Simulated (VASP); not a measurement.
# SrTl (Pm-3m) in VASP: a series of runs, part 2 of 2

VASP 6.6.1.

## 5. Vibrations by perturbation theory, PBEsol (volume scaled by 1.015)

Contents of INCAR:

```
SYSTEM = SrTl
PREC = Accurate
ENCUT = 520
EDIFF = 1E-8
ISMEAR = -1
SIGMA = 0.1
LREAL = .False.
LASPH = .True.
NELM = 60
ALGO = Normal
ISIF = 2
LWAVE = .False.
LCHARG = .True.
GGA = PS
NBANDS = 18
IBRION = 8
NSW = 1
```

Contents of KPOINTS:

```
regular mesh
0
Gamma
  8 8 8
  0 0 0
```

Contents of POSCAR:

```
SrTl
1.0
    4.0394801479      0.0000000000      0.0000000000
    0.0000000000      4.0394801479      0.0000000000
    0.0000000000      0.0000000000      4.0394801479
Sr Tl
1 1
Direct
    0.0000000000      0.0000000000      0.0000000000
    0.5000000000      0.5000000000      0.5000000000
```

Potentials or basis: VASP PAW PBE potentials, release 64 (Sr_sv, Tl_d).

Started as:

```
$ cat potpaw_PBE.64/Sr_sv/POTCAR potpaw_PBE.64/Tl_d/POTCAR > POTCAR
$ mpirun -np 1 vasp_std > vasp.out
```

OUTCAR:

```text
SYSTEM = SrTl
   PREC = Accurate
   ENCUT = 520
   EDIFF = 1E-8
   ISMEAR = -1
   LREAL = .False.
   LASPH = .True.
   NELM = 60
   ISIF = 2
   GGA = PS
   IBRION = 8
   NSW = 1

 ion  position               nearest neighbor table
   1  0.000  0.000  0.000-   2 3.50   2 3.50   2 3.50   2 3.50   2 3.50   2 3.50   2 3.50   2 3.50

   2  0.500  0.500  0.500-   1 3.50   1 3.50   1 3.50   1 3.50   1 3.50   1 3.50   1 3.50   1 3.50

  LATTYP: Found a simple cubic cell.
 ALAT       =     4.0394801479

  Lattice vectors:

 A1 = (   4.0394801479,   0.0000000000,   0.0000000000)
 A2 = (   0.0000000000,   4.0394801479,   0.0000000000)
 A3 = (   0.0000000000,   0.0000000000,   4.0394801479)

Analysis of symmetry for initial positions (statically):
=====================================================================
 Subroutine PRICEL returns:
 Original cell was already a primitive cell.

 Routine SETGRP: Setting up the symmetry group for a
 simple cubic supercell.

[... 732 lines left out ...]
 -----------------------------------------------------------------------------
     0.05198  0.00000  0.00000
     0.00000 -0.02214 -0.00000
     0.00000 -0.00000 -0.02214

 INTERNAL STRAIN TENSOR FOR ION    2 for displacements in x,y,z  (eV/Angst):
          X           Y           Z          XY          YZ          ZX
  --------------------------------------------------------------------------------
  x     0.00000     0.00000     0.00000     0.00000     0.00000     0.00000
  y     0.00000     0.00000     0.00000     0.00000     0.00000     0.00000
  z     0.00000     0.00000     0.00000     0.00000     0.00000     0.00000

 SECOND DERIVATIVES (NOT SYMMETRIZED)
 ------------------------------------
               1X          1Y          1Z          2X          2Y          2Z
  1X    -1.888195   -0.000000   -0.000000    1.888195    0.000000    0.000000
  1Y    -0.000000   -1.888195   -0.000000    0.000000    1.888195    0.000000
  1Z     0.000000   -0.000000   -1.888195   -0.000000    0.000000    1.888195
  2X     1.895843   -0.000000    0.000000   -1.895843    0.000000    0.000000
  2Y    -0.000000    1.895843    0.000000    0.000000   -1.895843    0.000000
  2Z     0.000000    0.000000    1.895843    0.000000    0.000000   -1.895843

 Eigenvectors and eigenvalues of the dynamical matrix
 ----------------------------------------------------

   1 f  =    2.744787 THz    17.246008 2PiTHz   91.556255 cm-1    11.351524 meV
             X         Y         Z           dx          dy          dz
      0.000000  0.000000  0.000000    -0.669445    0.499842   -0.032914
      2.019740  2.019740  2.019740     0.439213   -0.327939    0.021594
[... 21 lines left out ...]
   6 f/i=    0.002544 THz     0.015985 2PiTHz    0.084863 cm-1     0.010522 meV
             X         Y         Z           dx          dy          dz
      0.000000  0.000000  0.000000    -0.026071   -0.085264    0.541266
      2.019740  2.019740  2.019740    -0.039738   -0.129958    0.824993

--------------------------------------------------------------------------------------------------------

 ELASTIC MODULI CONTR FROM IONIC RELAXATION (kBar)
 Direction    XX          YY          ZZ          XY          YZ          ZX
 --------------------------------------------------------------------------------
 XX           0.0000      0.0000      0.0000      0.0000      0.0000      0.0000
 YY           0.0000      0.0000      0.0000      0.0000      0.0000      0.0000
 ZZ           0.0000      0.0000      0.0000      0.0000      0.0000      0.0000
 XY           0.0000      0.0000      0.0000      0.0000      0.0000      0.0000
 YZ           0.0000      0.0000      0.0000      0.0000      0.0000      0.0000
 ZX           0.0000      0.0000      0.0000      0.0000      0.0000      0.0000
 --------------------------------------------------------------------------------
```

stdout:

```text
POSCAR found type information on POSCAR SrTl
 POSCAR found :  2 types and       2 ions
 scaLAPACK will be used
 -----------------------------------------------------------------------------
|                                                                             |
|                                                                             |
|     You enforced a specific xc type in the INCAR file but a different       |
|     I HOPE YOU KNOW WHAT YOU ARE DOING!                                     |
|                                                                             |
 -----------------------------------------------------------------------------

 LDA part: xc-table for (Slater+PW92), standard interpolation
 POSCAR, INCAR and KPOINTS ok, starting setup
 FFT: planning ... GRIDC
 FFT: planning ... GRID_SOFT
 FFT: planning ... GRID
 WAVECAR not read
 entering main loop
 Linear response reoptimize wavefunctions to high precision
 Linear response DOF=           2
 Linear response progress:
 first order change of Fermi-energy  -0.73559E-04
 force on displaced ion       1 direction 1 :  -1.888  -0.000  -0.000
 Linear response progress:
 first order change of Fermi-energy  -0.17474E-03
 force on displaced ion       2 direction 1 :  -1.896  -0.000   0.000
 Linear response finished
```

Run time: 8.5 min. Hardware: 1 thread of Oxide Virtual Turin-like, shared host; peak memory 0.32 GiB.

What came out:

```
Highest phonon frequency at Γ, LO-TO splitting left out : 92 cm⁻¹
```

Phonon frequencies in cm⁻¹ (negative: imaginary):
```tsv
q point	frequencies
(0.000, 0.000, 0.000)	0 0 0 92 92 92
```

Caveat: spin-orbit coupling is left out, which moves the levels of the heavy elements.

## 6. Vibrations by perturbation theory, PBEsol (volume scaled by 1.015)

Contents of INCAR:

```
  PREC = Accurate
  ENCUT = 520
  EDIFF = 1E-8
  ISMEAR = -1
  SIGMA = 0.1
  LREAL = False
  LASPH = True
  NELM = 100
  ALGO = Normal
  ISIF = 2
  LWAVE = False
  LCHARG = False
  GGA = PS
  IBRION = 8
  NSW = 1
```

Contents of KPOINTS:

```
Automatic mesh
0
Gamma
  8 8 8
```

POSCAR is that of step 5.

Potentials or basis: VASP PAW PBE potentials, release 64 (Sr_sv, Tl_d).

Started as:

```
$ cat potpaw_PBE.64/Sr_sv/POTCAR potpaw_PBE.64/Tl_d/POTCAR > POTCAR
$ mpirun -np 1 vasp_std > vasp.out
```

OUTCAR:

```text
PREC = Accurate
   ENCUT = 520
   EDIFF = 1E-8
   ISMEAR = -1
   LREAL = False
   LASPH = True
   NELM = 100
   ISIF = 2
   GGA = PS
   IBRION = 8
   NSW = 1

 ion  position               nearest neighbor table
   1  0.000  0.000  0.000-   2 3.50   2 3.50   2 3.50   2 3.50   2 3.50   2 3.50   2 3.50   2 3.50

   2  0.500  0.500  0.500-   1 3.50   1 3.50   1 3.50   1 3.50   1 3.50   1 3.50   1 3.50   1 3.50

  LATTYP: Found a simple cubic cell.
 ALAT       =     4.0394801479

  Lattice vectors:

 A1 = (   4.0394801479,   0.0000000000,   0.0000000000)
 A2 = (   0.0000000000,   4.0394801479,   0.0000000000)
 A3 = (   0.0000000000,   0.0000000000,   4.0394801479)

Analysis of symmetry for initial positions (statically):
=====================================================================
 Subroutine PRICEL returns:
 Original cell was already a primitive cell.

 Routine SETGRP: Setting up the symmetry group for a
 simple cubic supercell.

 Subroutine GETGRP returns: Found 48 space group operations
 (whereof 48 operations were pure point group operations)
 out of a pool of 48 trial point group operations.

The static configuration has the point symmetry O_h .

Analysis of symmetry for dynamics (positions and initial velocities):
=====================================================================
 Subroutine PRICEL returns:
 Original cell was already a primitive cell.

 Routine SETGRP: Setting up the symmetry group for a
 simple cubic supercell.

 Subroutine GETGRP returns: Found 48 space group operations
[... 617 lines left out ...]
    total drift:                                0.000000      0.000000      0.000000

  FREE ENERGIE OF THE ION-ELECTRON SYSTEM (eV)
  ---------------------------------------------------
  free  energy   TOTEN  =        -5.4359405401 eV

  energy  without entropy=       -5.3913748475  energy(sigma->0) =       -5.41365769

[... ionic steps 2 to 3 ...]

--------------------------------------- Ionic step        4  -------------------------------------------

------------------------ aborting loop because EDIFF is reached ----------------------------------------

[... ionic steps 5 to 6 ...]

--------------------------------------- Ionic step        7  -------------------------------------------

 Free energy of the ion-electron system (eV)
  ---------------------------------------------------
  ---------------------------------------------------
  free energy    TOTEN  =        -0.33873677 eV

  energy without entropy =       -0.33873677

------------------------ aborting loop because EDIFF is reached ----------------------------------------

 INTERNAL STRAIN TENSOR  FOR ION    2  DIRECTION 1   (eV/Angst):
 -----------------------------------------------------------------------------
     0.05195 -0.00000 -0.00000
    -0.00000 -0.02222  0.00000
    -0.00000  0.00000 -0.02222

 INTERNAL STRAIN TENSOR FOR ION    2 for displacements in x,y,z  (eV/Angst):
          X           Y           Z          XY          YZ          ZX
  --------------------------------------------------------------------------------
  x     0.00000     0.00000     0.00000     0.00000     0.00000     0.00000
  y     0.00000     0.00000     0.00000     0.00000     0.00000     0.00000
  z     0.00000     0.00000     0.00000     0.00000     0.00000     0.00000

 SECOND DERIVATIVES (NOT SYMMETRIZED)
 ------------------------------------
               1X          1Y          1Z          2X          2Y          2Z
  1X    -1.887762    0.000000    0.000000    1.887762   -0.000000   -0.000000
  1Y     0.000000   -1.887762    0.000000   -0.000000    1.887762   -0.000000
  1Z     0.000000    0.000000   -1.887762   -0.000000   -0.000000    1.887762
  2X     1.895662   -0.000000   -0.000000   -1.895662    0.000000    0.000000
  2Y    -0.000000    1.895662   -0.000000    0.000000   -1.895662    0.000000
  2Z    -0.000000   -0.000000    1.895662    0.000000    0.000000   -1.895662

 Eigenvectors and eigenvalues of the dynamical matrix
 ----------------------------------------------------

   1 f  =    2.744528 THz    17.244379 2PiTHz   91.547604 cm-1    11.350451 meV
             X         Y         Z           dx          dy          dz
      0.000000  0.000000  0.000000    -0.000000   -0.836094   -0.000000
      2.019740  2.019740  2.019740     0.000000    0.548586    0.000000
[... 21 lines left out ...]
   6 f/i=    0.002628 THz     0.016515 2PiTHz    0.087674 cm-1     0.010870 meV
             X         Y         Z           dx          dy          dz
      0.000000  0.000000  0.000000     0.215038   -0.468830   -0.186826
      2.019740  2.019740  2.019740     0.327737   -0.714539   -0.284739

--------------------------------------------------------------------------------------------------------

 ELASTIC MODULI CONTR FROM IONIC RELAXATION (kBar)
 Direction    XX          YY          ZZ          XY          YZ          ZX
 --------------------------------------------------------------------------------
 XX           0.0000      0.0000      0.0000      0.0000      0.0000      0.0000
 YY           0.0000      0.0000      0.0000      0.0000      0.0000      0.0000
 ZZ           0.0000      0.0000      0.0000      0.0000      0.0000      0.0000
 XY           0.0000      0.0000      0.0000      0.0000      0.0000      0.0000
 YZ           0.0000      0.0000      0.0000      0.0000      0.0000      0.0000
 ZX           0.0000      0.0000      0.0000      0.0000      0.0000      0.0000
 --------------------------------------------------------------------------------
```

Wall time 6.7 min (1 thread of Oxide Virtual Turin-like, shared host); peak memory 0.31 GiB.

Results:

```
Highest phonon frequency at Γ, LO-TO splitting left out : 92 cm⁻¹
```

Phonon frequencies in cm⁻¹ (negative: imaginary):
```csv
q point,frequencies
"(0.000, 0.000, 0.000)",0 0 0 92 92 92
```

Caveat: spin-orbit coupling is left out, which moves the levels of the heavy elements.
